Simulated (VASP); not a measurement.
These are PBE GGA, VASP's PBE PAW potentials (set 64) (plane waves; VASP) values and carry that method's errors. For the first row: Numerical set-up: 520 eV cut-off, 16×16×16 Γ-centred mesh, first-order Methfessel-Paxton smearing of 0.10 eV, potentials Pd.

```json
[
 {"system": "Pd (fcc)", "energy (eV/atom)": "-5.2171"},
 {"system": "Pd atom", "energy (eV/atom)": "-1.4756"}
]
```

Atoms are spin-polarised in a large box without symmetry, with the spin fixed by Hund's rule, and may not be in the lowest state of each functional; no zero-point energy is added.

The free Pd atom (closed-shell 4d¹⁰, zero spin) lies at -1.4756 eV, so the cohesive energy of Pd is -1.4756 − (-5.2171) = 3.742 eV/atom. Measured: 3.930 eV/atom at 0 K (as given by Daniel Mejia-Rodriguez et al., Physical Review B (2018), arXiv:1807.09216; static lattice: zero-point vibration energy added).

The compound is Pd in the fcc structure.
